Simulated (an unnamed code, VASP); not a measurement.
# AlCo: VASP beside the unnamed code

Aim: how closely do two programs agree when they are given the same cell, functional and k mesh? The cell is taken from a series of runs on this material, whose earlier steps may have relaxed, scaled, displaced or heated it; both programs get it as it stands.

Program: the unnamed code. Level of theory: plane waves, with VASP 6.6.1 beside it; PBEsol. Results are calculated unless marked as measured.

## 1. Set-up

The structure is trigonal, space group R-3m (No. 166). Conventional cell: a = 4.151 Å, b = 4.151 Å, c = 4.814 Å, α = 90.00°, β = 90.00°, γ = 120.00°. Nearest to Al lie 8 Co at 2.41 to 2.53 Å. Co has 8 Al at 2.41 to 2.53 Å nearest. Farther neighbours are not listed.

Structure file:

```xyz
2
Lattice="2.8832 -0.0519 -0.0519 -0.0519 2.8832 -0.0519 -0.0519 -0.0519 2.8832" Properties=species:S:1:pos:R:3 pbc="T T T"
Al    0.0000    0.0000    0.0000
Co    1.3896    1.3896    1.3896
```

## 2. VASP: zone-centre phonons, PBEsol

Second derivatives magnify differences that forces hide, and they need a tight electronic threshold.

Lines of VASP's logs that name or quote its potential files are left out.

File INCAR:

```
SYSTEM = AlCo
PREC = Accurate
ENCUT = 600
EDIFF = 1E-08
NELM = 120
ISMEAR = 1
SIGMA = 0.2
LREAL = .FALSE.
ALGO = Normal
GGA = PS
NBANDS = 12
LASPH = .TRUE.
LORBIT = 11
LWAVE = .FALSE.
LCHARG = .FALSE.
ISIF = 2
IBRION = 8
GGA_COMPAT = .FALSE.
KPAR = 2
```

File POSCAR:

```
AlCo
1.0
    2.8831604805     -0.0519368053     -0.0519368053
   -0.0519368053      2.8831604805     -0.0519368053
   -0.0519368053     -0.0519368053      2.8831604805
Al Co
1 1
Direct
    0.0000000000      0.0000000000      0.0000000000
    0.5000000000      0.5000000000      0.5000000000
```

File KPOINTS:

```
Automatic mesh
0
Gamma
16 16 16
0 0 0
```

Potentials, in the order of the species: Al and Co (PBE family, release 64).

Launch:

```console
mpirun -np 2 vasp_std
```

Numbers of over 12 decimals in the logs are rounded to 6 here.

The program printed:

```text
[banner, memory and clock lines left out]
running    2 mpi-ranks, on    1 nodes
 distrk:  each k-point on    1 cores,    2 groups
 distr:  one band on    1 cores,    1 groups

 POSCAR found type information on POSCAR AlCo
 POSCAR found :  2 types and       2 ions
|                                                                             |
|               ----> ADVICE to this user running VASP <----                  |
|                                                                             |
|     You enforced a specific xc type in the INCAR file but a different       |
|     [... a line on the potential file left out ...]
|     I HOPE YOU KNOW WHAT YOU ARE DOING!                                     |
|                                                                             |

 LDA part: xc-table for (Slater+PW92), standard interpolation
 POSCAR, INCAR and KPOINTS ok, starting setup
 FFT: planning ... GRIDC
 FFT: planning ... GRID_SOFT
 FFT: planning ... GRID
 WAVECAR not read
 entering main loop
       N       E                     dE             d eps       ncg     rms          rms(c)
DAV:   1     0.385767585076E+02    0.38577E+02   -0.58212E+03 10072   0.117E+03
DAV:   2    -0.131238983121E+02   -0.51701E+02   -0.47798E+02 10240   0.189E+02
DAV:   3    -0.148333616274E+02   -0.17095E+01   -0.16926E+01 12060   0.406E+01
DAV:   4    -0.148606295293E+02   -0.27268E-01   -0.27258E-01 11308   0.458E+00
DAV:   5    -0.148615470018E+02   -0.91747E-03   -0.91745E-03 12328   0.933E-01    0.131E+01
DAV:   6    -0.183449540701E+02   -0.34834E+01   -0.73745E+01 11136   0.114E+02    0.194E+01
DAV:   7    -0.130304875510E+02    0.53145E+01   -0.33953E+01 11324   0.728E+01    0.187E+00
DAV:   8    -0.130046492153E+02    0.25838E-01   -0.22568E-01 10952   0.385E+00    0.121E+00
DAV:   9    -0.129907887452E+02    0.13860E-01   -0.22612E-02 13160   0.187E+00    0.340E-01
DAV:  10    -0.129901924625E+02    0.59628E-03   -0.56874E-04 11624   0.180E-01    0.131E-01
DAV:  11    -0.129901746390E+02    0.17824E-04   -0.22999E-05 12728   0.463E-02    0.158E-02
DAV:  12    -0.129901739278E+02    0.71122E-06   -0.13470E-06 13260   0.114E-02    0.457E-03
DAV:  13    -0.129901738050E+02    0.12280E-06   -0.17059E-07 12036   0.350E-03    0.970E-04
DAV:  14    -0.129901738265E+02   -0.21493E-07   -0.80077E-09  7144   0.781E-04    0.335E-04
DAV:  15    -0.129901738298E+02   -0.32867E-08   -0.13855E-09  5800   0.458E-04
   1 F= -.12990174E+02 E0= -.12990690E+02  d E =0.154745E-02
 Linear response reoptimize wavefunctions to high precision
DAV:   1    -0.129901738343E+02   -0.45527E-08   -0.34543E-10  6344   0.169E-04
DAV:   2    -0.129901738343E+02   -0.19327E-11   -0.48686E-11  5580   0.735E-05
 Linear response DOF=           2
 Linear response progress:
  Degree of freedom:   1/  2
       N       E                     dE             d eps       ncg     rms          rms(c)
RMM:   1    -0.586988919585E-02   -0.58699E-02    0.19900E-03 60023   0.607E-01
RMM:   2    -0.559387051590E-02    0.27602E-03   -0.12353E-04 39490   0.217E-01    0.577E-02
RMM:   3    -0.558174079066E-02    0.12130E-04   -0.10735E-04 42612   0.793E-02    0.283E-02
RMM:   4    -0.565414325320E-02   -0.72402E-04   -0.40988E-05 42766   0.469E-02    0.599E-03
RMM:   5    -0.565925132586E-02   -0.51081E-05   -0.24830E-06 43947   0.120E-02    0.213E-03
RMM:   6    -0.566009659149E-02   -0.84527E-06   -0.15211E-07 40208   0.458E-03    0.154E-03
RMM:   7    -0.566021547610E-02   -0.11888E-06   -0.51662E-08 39440   0.261E-03    0.660E-04
RMM:   8    -0.566004267640E-02    0.17280E-06   -0.12906E-08 46545   0.758E-04    0.289E-04
RMM:   9    -0.566034504735E-02   -0.30237E-06   -0.11855E-09 46476   0.208E-04    0.989E-05
RMM:  10    -0.566037673842E-02   -0.31691E-07   -0.15175E-10 46700   0.738E-05    0.857E-06
RMM:  11    -0.566039301164E-02   -0.16273E-07   -0.17760E-10 46381   0.297E-05    0.826E-06
RMM:  12    -0.566039675690E-02   -0.37453E-08   -0.38467E-11 50304   0.116E-05    0.141E-06
 first order change of Fermi-energy  -0.11011E-03
 force on displaced ion       1 direction 1 :  -6.357  -1.180  -1.180
 Linear response progress:
  Degree of freedom:   2/  2
       N       E                     dE             d eps       ncg     rms          rms(c)
RMM:   1    -0.167732595920E+00   -0.16773E+00   -0.10606E-01 39844   0.258E+00
RMM:   2    -0.167440813800E+00    0.29178E-03   -0.24718E-03 39584   0.523E-01    0.162E-01
RMM:   3    -0.167378054842E+00    0.62759E-04   -0.16751E-04 41632   0.107E-01    0.965E-02
RMM:   4    -0.167714972939E+00   -0.33692E-03   -0.20417E-04 44078   0.108E-01    0.725E-03
RMM:   5    -0.167685149030E+00    0.29824E-04   -0.50080E-06 45682   0.232E-02    0.528E-03
RMM:   6    -0.167672637555E+00    0.12511E-04   -0.39419E-07 40639   0.746E-03    0.405E-03
RMM:   7    -0.167639402965E+00    0.33235E-04   -0.11608E-07 38963   0.471E-03    0.308E-04
RMM:   8    -0.167635393728E+00    0.40092E-05   -0.20994E-08 47453   0.141E-03    0.106E-04
RMM:   9    -0.167635540651E+00   -0.14692E-06   -0.24642E-09 48029   0.353E-04    0.297E-05
RMM:  10    -0.167635419651E+00    0.12100E-06   -0.59587E-10 48509   0.113E-04    0.228E-05
RMM:  11    -0.167635398688E+00    0.20963E-07   -0.53334E-10 48222   0.503E-05    0.348E-06
RMM:  12    -0.167635412908E+00   -0.14221E-07   -0.50889E-10 49705   0.253E-05    0.137E-06
RMM:  13    -0.167635419689E+00   -0.67811E-08   -0.52208E-10 48739   0.171E-05    0.468E-07
 first order change of Fermi-energy  -0.12010E-02
 force on displaced ion       2 direction 1 :  -6.365  -1.180  -1.180
 Linear response finished
```

OUTCAR, selected parts (step 2):

```text
ion  position               nearest neighbor table
   1  0.000  0.000  0.000-   2 2.41   2 2.41   2 2.53   2 2.53   2 2.53   2 2.53   2 2.53   2 2.53

  LATTYP: Found a trigonal (rhomboedric) cell.
 ALAT       =     2.8840959103
 COS(alpha) =    -0.0356800347

 Subroutine GETGRP returns: Found 12 space group operations
 (whereof 12 operations were pure point group operations)

The static configuration has the point symmetry D_3d.

 Found    417 irreducible k-points:

   k-points           NKPTS =    417   k-points in BZ     NKDIM =    417   number of bands    NBANDS=     12

   dimension x,y,z NGX =    24 NGY =   24 NGZ =   24
   dimension x,y,z NGXF=    48 NGYF=   48 NGZF=   48

   ENCUT  =  600.0 eV  44.10 Ry    6.64 a.u.   5.76  5.76  5.76*2*pi/ulx,y,z

   NELECT =      12.0000    total number of electrons

 k-points in reciprocal lattice and weights: Automatic mesh
   0.00000000  0.00000000  0.00000000       0.000
   0.06250000  0.00000000  0.00000000       0.001
   0.12500000  0.00000000  0.00000000       0.001
   0.18750000  0.00000000  0.00000000       0.001
   0.25000000  0.00000000  0.00000000       0.001
   0.31250000  0.00000000  0.00000000       0.001
   0.37500000  0.00000000  0.00000000       0.001
   0.43750000  0.00000000  0.00000000       0.001
   0.50000000  0.00000000  0.00000000       0.001
[...]
-0.43750000  0.50000000  0.43750000       0.001
   0.50000000  0.50000000  0.50000000       0.000

 average (electrostatic) potential at core
       1 -69.4732       2 -78.0180

  Total       -1.4974755     -1.4974755     -1.4974755      0.7537333      0.7537333      0.7537333
  in kB     -100.2055854   -100.2055854   -100.2055854     50.4370741     50.4370741     50.4370741
  external PRESSURE =    -100.2055854 kB  Pullay stress =       0.0000000 kB

  energy-cutoff  :      600.00
  volume of cell :       23.94
      direct lattice vectors                 reciprocal lattice vectors
     2.883160480 -0.051936805 -0.051936805     0.347070982  0.006366773  0.006366773
    -0.051936805  2.883160480 -0.051936805     0.006366773  0.347070982  0.006366773
    -0.051936805 -0.051936805  2.883160480     0.006366773  0.006366773  0.347070982

 POSITION                                       TOTAL-FORCE (eV/Angst)
 -----------------------------------------------------------------------------------
      0.00000      0.00000      0.00000         0.000000      0.000000      0.000000
      1.38964      1.38964      1.38964        -0.000000     -0.000000     -0.000000
 -----------------------------------------------------------------------------------
    total drift:                                0.000000     -0.000000     -0.000000

 Eigenvectors and eigenvalues of the dynamical matrix
 ----------------------------------------------------

   1 f  =   10.730394 THz    67.421056 2PiTHz  357.927430 cm-1    44.377325 meV
             X         Y         Z           dx          dy          dz
      0.000000  0.000000  0.000000     0.478104    0.478104    0.478104
      1.389643  1.389643  1.389643    -0.323650   -0.323650   -0.323650

   2 f  =    8.270386 THz    51.964366 2PiTHz  275.870371 cm-1    34.203551 meV
             X         Y         Z           dx          dy          dz
      0.000000  0.000000  0.000000    -0.428980   -0.238041    0.667021
      1.389643  1.389643  1.389643     0.290495    0.161196   -0.451691

   3 f  =    8.270386 THz    51.964366 2PiTHz  275.870371 cm-1    34.203551 meV
             X         Y         Z           dx          dy          dz
      0.000000  0.000000  0.000000    -0.522538    0.632776   -0.110239
      1.389643  1.389643  1.389643     0.353850   -0.428501    0.074651

   4 f/i=    0.002333 THz     0.014662 2PiTHz    0.077836 cm-1     0.009650 meV
             X         Y         Z           dx          dy          dz
      0.000000  0.000000  0.000000    -0.323650   -0.323650   -0.323650
      1.389643  1.389643  1.389643    -0.478104   -0.478104   -0.478104

   5 f/i=    0.003112 THz     0.019551 2PiTHz    0.103795 cm-1     0.012869 meV
             X         Y         Z           dx          dy          dz
      0.000000  0.000000  0.000000     0.095848    0.339772   -0.435619
      1.389643  1.389643  1.389643     0.141541    0.501748   -0.643288

   6 f/i=    0.003112 THz     0.019551 2PiTHz    0.103795 cm-1     0.012869 meV
             X         Y         Z           dx          dy          dz
      0.000000  0.000000  0.000000    -0.447672    0.306843    0.140829
      1.389643  1.389643  1.389643    -0.661087    0.453121    0.207966

 ELASTIC MODULI CONTR FROM IONIC RELAXATION (kBar)
 Direction    XX          YY          ZZ          XY          YZ          ZX
 --------------------------------------------------------------------------------
 XX           0.0000      0.0000      0.0000      0.0000      0.0000      0.0000
 YY           0.0000      0.0000      0.0000      0.0000      0.0000      0.0000
 ZZ           0.0000      0.0000      0.0000      0.0000      0.0000      0.0000
 XY           0.0000      0.0000      0.0000      0.0000      0.0000      0.0000
 YZ           0.0000      0.0000      0.0000      0.0000      0.0000      0.0000
 ZX           0.0000      0.0000      0.0000      0.0000      0.0000      0.0000
 --------------------------------------------------------------------------------
```

This run has no spin polarisation, so a moment on Co, if there is one, isn't seen.

## 3. The unnamed code: zone-centre phonons, PBEsol

The unnamed code runs on its PAW soft_1 files.

The same cell, functional, mesh and smearing now go to the unnamed code, which takes its cutoff from its data sets.

File input.yaml:

```yaml
crystal:
  lattice:
    - [2.8831604805, -0.0519368053, -0.0519368053]
    - [-0.0519368053, 2.8831604805, -0.0519368053]
    - [-0.0519368053, -0.0519368053, 2.8831604805]
  atoms:
    - { symbol: Al, position: [0.0, 0.0, 0.0] }
    - { symbol: Co, position: [0.5, 0.5, 0.5] }
kpoints:
  mp_grid: { grid: [16, 16, 16] }
hamiltonian:
  xc: pbesol
  pseudopotentials: { kind: paw, paw: { folder: soft_1 }, xc_functional: pbe }
scf:
  occupations: { method: methfessel_paxton, width: 0.2 }
output:
  eigenvalues: true
phonons:
  method: dfpt
```

Launch:

```console
dft run input.yaml --threads 4 --pin off --max-ram 10240MiB --backend cpu --events-out ev --progress --plain --runs-dir out
```

The program printed:

```text
Engine: dft, aarch64-unknown-linux-gnu
Pseudopotentials: kind: paw
Pseudopotential: Al, paw, valence charge 3, recommended cutoff 420 eV (normal), soft_1/Al.paw
Pseudopotential: Co, paw, valence charge 17, recommended cutoff 420 eV (normal), soft_1/Co.paw
Functional definition: PBEsol
  exchange = pbesol_x
  correlation = pbesol_c
Crystal: 2 atoms, lattice volume = 23.943 Å³
Basis set: ecut = 420 eV, 461 PW (Γ), exchange–correlation on 40×40×40 points (8 copies of the dense FFT grid, shifted against one another)
Bands: 14, of which v1, the nominal top of the filled ones, is band 10 counted from 1 (9 counted from 0)
Symmetry: 12 space group operations
k-points: 1098 of 4096 (irreducible under 2 space group operations, time reversal used)
Non-local potential: Al, projectors of the file, l = 0: 2, l = 1: 2, l = 2: 1
Non-local potential: Co, projectors of the file, l = 0: 3, l = 1: 2, l = 2: 3, l = 3: 1
PAW form: soft (Blöchl's): semilocal exchange-correlation on the pseudo side does not see the compensation charge
PAW frozen core: Al, regenerated for the run's functional, and the local potential with it (the file was generated under x = pbe(κ = 0.804, μ = 0.219515), c = pbe(β = 0.066725))
PAW frozen core: Co, regenerated for the run's functional, and the local potential with it (the file was generated under x = pbe(κ = 0.804, μ = 0.219515), c = pbe(β = 0.066725))
PAW one-centre angular grid: Al, 110 points (default); XC on 64 Gauss nodes
PAW one-centre angular grid: Co, 590 points (default); XC on 64 Gauss nodes
Initial density: superposition of atomic densities (chi_scale 0.1, normalization cell, long waves kept (reshape's long-wave potential 0.00 eV rms))
Initial wavefunctions: pseudopotential atomic-orbital guess
Functional: x = pbesol(κ = 0.804, μ = 0.123457), c = pbesol(β = 0.046)
SCF iter   1: F=—  HF=-5618.940371 eV  |F-HF|=—  |Δ(HF+E_count)|=         —  Δρ=8.21e-2  dr2=1.40e0  ethr=3.10e-3  ⟨swp⟩=4.0  Hψ=69829  notcnv=0
preconditioner: auto → none  [metal: Δε(μ)=0.011 eV  Ē_g=8.267 eV  σ=0.200 eV  W_gap=0.05  n_scr=6 (ndim 8)  ℏωp=26.3 eV  f_vac=0.000  D(μ)=1.10/eV (n_scr^D=6)  sad-step TF]
SCF iter   2: F=—  HF=-5618.923845 eV  |F-HF|=—  |Δ(HF+E_count)|=   1.65e-2  S|Δr|=    0.00e0  Δρ=8.41e-2  dr2=1.50e0  ethr=3.10e-3  ⟨swp⟩=1.0  Hψ=24156  notcnv=0
SCF iter   3: F=—  HF=-5618.695961 eV  |F-HF|=—  |Δ(HF+E_count)|=   2.28e-1  S|Δr|=    0.00e0  Δρ=1.35e-2  dr2=3.93e-2  ethr=3.10e-3  ⟨swp⟩=2.8  Hψ=25143  notcnv=0
SCF iter   4: F=—  HF=-5618.686777 eV  |F-HF|=—  |Δ(HF+E_count)|=   9.18e-3  S|Δr|=    0.00e0  Δρ=1.21e-3  dr2=1.42e-4  ethr=1.97e-4  ⟨swp⟩=1.1  Hψ=23804  notcnv=0  defer=10
SCF iter   5: F=—  HF=-5618.686757 eV  |F-HF|=—  |Δ(HF+E_count)|=   2.00e-5  S|Δr|=    0.00e0  Δρ=4.42e-4  dr2=2.53e-5  ethr=7.11e-7  ⟨swp⟩=2.0  Hψ=26442  notcnv=0  defer=10
SCF iter   6: F=—  HF=-5618.686755 eV  |F-HF|=—  |Δ(HF+E_count)|=   2.94e-6  S|Δr|=    0.00e0  Δρ=8.48e-5  dr2=8.83e-7  ethr=1.26e-7  ⟨swp⟩=2.0  Hψ=20027  notcnv=0  defer=10
SCF iter   7: F=—  HF=-5618.686747 eV  |F-HF|=—  |Δ(HF+E_count)|=   7.40e-6  S|Δr|=    0.00e0  Δρ=7.28e-6  dr2=5.43e-9  ethr=4.41e-9  ⟨swp⟩=2.6  Hψ=21784  notcnv=0  defer=10
SCF iter   8: F=—  HF=-5618.686747 eV  |F-HF|=—  |Δ(HF+E_count)|=   1.08e-9  S|Δr|=    0.00e0  Δρ=4.25e-7  dr2=2.62e-11  ethr=2.72e-11  ⟨swp⟩=2.6  Hψ=25711  notcnv=0  defer=10
SCF iter   9: F=-5618.686747 eV  HF=-5618.686747 eV  |F-HF|=9.09e-13  |Δ(HF+E_count)|=  1.46e-11  S|Δr|=    0.00e0  Δρ=7.28e-8  dr2=3.29e-13  ethr=1.00e-12  ⟨swp⟩=5.1  Hψ=62969  notcnv=0
SCF 1 converged in 9 iterations: F = -5618.686747 eV  dr2 = 3.29e-13
  greatest PAW one-centre occupation: 1.001 electrons in one spin orbital (limit 2), on the Co atom at site 1 (counted from 0), in its partial waves of l = 1
DFPT response loops at Γ: preconditioner auto → Kerker (q_TF=auto, 2.648 Å⁻¹) (partly filled bands, converged f_vac=0.000); β = 1.00, the filter's whole step (`scf.mixing.beta` (0.50) is not read by the response loops under this deck's `scf.mixing.preconditioner`; to damp them name `kerker` or `kerker_dos`, under which they read `scf.mixing.beta`, and type it under 1.00, their step now; both keys bind the ground state too); Broyden in place of MSR1
SCF converged after 9 iterations
Stability not checked: this state was not tested for a lower state beside it, because cold or Methfessel-Paxton smearing, or corrected tetrahedra, fill the levels in a way that the test cannot read (fill_not_monotonic; see scf.lower_state_search)
Free energy (F): -5618.686747 eV
Harris-Foulkes:  -5618.686747 eV  (|F-HF|=9.09e-13)
Internal energy: -5618.688434 eV  (E = F + TS)
E sigma→0 (E₀):  -5618.687169 eV
Entropy (-TS):   0.001687 eV (0.843 meV/atom)
Fermi energy:    13.763690 eV
--- Per-component energies (eV) ---
  E_band       = -295.217167
  E_kinetic    = 320.785481
  E_local      = -3534.460861  (includes V_loc(G=0)·N_el)
  E_nonlocal   = 449.760763
  E_hartree    = 1592.367590
  E_xc         = -130.597328
  E_vxc        = -149.743497  (∫ρ·V_xc dr)
  E_paw        = -2000.389061  (= ΣΔE_a)
  E_vpaw       = -566.294243  (= ΣTr[D̂ρ^β])
  E_aug_tail   = -0.000024  (compensation charges beyond the density's cutoff)
  E_ewald      = -2316.362553
  E_core_change = 0.207559  (= ΣΔE_core)
  E_smearing   = 0.001687  (= −TS)
  E_closure    = 0.000000  (closes the sum)
  Σ components = -5618.686747   (vs F -5618.686747, Δ=0.00e0)
--- Band table (eV; the first three rows and the last of 1098) ---
  k-point 0: bands = [... 6 lower, 10.9205, 12.8722, 13.0288, 13.0288, 19.3392, 19.6721, 19.6721, 22.3795]
  k-point 1: bands = [... 6 lower, 10.9400, 12.8445, 12.9916, 13.0204, 18.8122, 19.5810, 19.7691, 22.3732]
  k-point 2: bands = [... 6 lower, 10.9962, 12.7522, 12.8896, 13.0145, 17.5336, 19.8586, 20.0507, 22.3552]
  k-point 1097: bands = [... 6 lower, 10.0833, 13.5520, 13.5520, 15.8514, 15.8514, 16.3156, 17.9299, 18.7724]
--- Phonons (Γ-DFPT): 2 representative perturbations + reference, on 1098 of 4096 k-points (Σ response iterations 6) ---
  k mesh reduced under 2 symmetry operations, with k and −k counted as one. Each operation leaves every solved perturbation unchanged. A smaller set is not used because it would not reduce the number of displacements times k-points to solve
  ASR residual: 1.226e-5 → 0.000e0 eV/Å²; symmetrization residual: 3.200e-6 eV/Å²
  ASR residual per site (eV/Å²): 4.82e-6 1.23e-5
  Γ frequencies (cm⁻¹): 0.00 0.00 0.00 274.92 274.92 356.52
  non-analytic LO–TO correction: not included (Born effective charges unavailable; polar crystals: no LO–TO splitting at Γ)
```

It took 19 s on 4 threads of Arm Neoverse V2, shared host; peak memory 1.3 GiB.

## 4. Side by side

Known differences besides the potentials themselves: the data sets hold 20 valence electrons in the unnamed code (on its PAW soft_1 files) and 12 in VASP; the cutoff is 420 eV in the unnamed code and 600 eV in VASP; the unnamed code makes its cores anew for this functional, VASP keeps those of its PBE data sets. Total energies have different zeros and are not compared.

The two programs side by side:

```tsv
quantity	unnamed code	VASP	difference
optical mode 1 to 2 (cm⁻¹)	274.9	275.9	-0.34 %
optical mode 3 (cm⁻¹)	356.5	357.9	-0.39 %
```

Modes are paired by rising frequency, not by their patterns, so a pair may set unlike modes beside each other; they are those without the splitting of longitudinal modes.

## 5. Outcome

| Quantity | Value |
| --- | --- |
| r.m.s. difference of the optical zone-centre modes, each program's sorted by frequency (zone-centre phonons, PBEsol) | 1.1 cm⁻¹ |

**Reading.** The r.m.s. difference of the optical zone-centre modes, each program's sorted by frequency is 1.1 cm⁻¹ (zone-centre phonons, PBEsol). The data sets hold unlike numbers of valence electrons (20 in the unnamed code and 12 in VASP), so part of the differences may come from the potentials. Such differences can come from data sets, numerical settings and the points named under the comparisons, not from the functional's error against experiment.

[Lines on the potential files, build, host, timing and source positions are cut from VASP's logs without a mark.]

[Logs are printed without paths, hosts, clocks, repeated set-up lines and the standing remarks that a program may print on its own settings, such as how far it seeks lower states.]

[Hosts, paths, dates, database ids (printed as entryN), source tags and the programs' standing remarks are cut or masked in the printed files.]

[VASP runs that did not converge can be left out without a line of their own.]
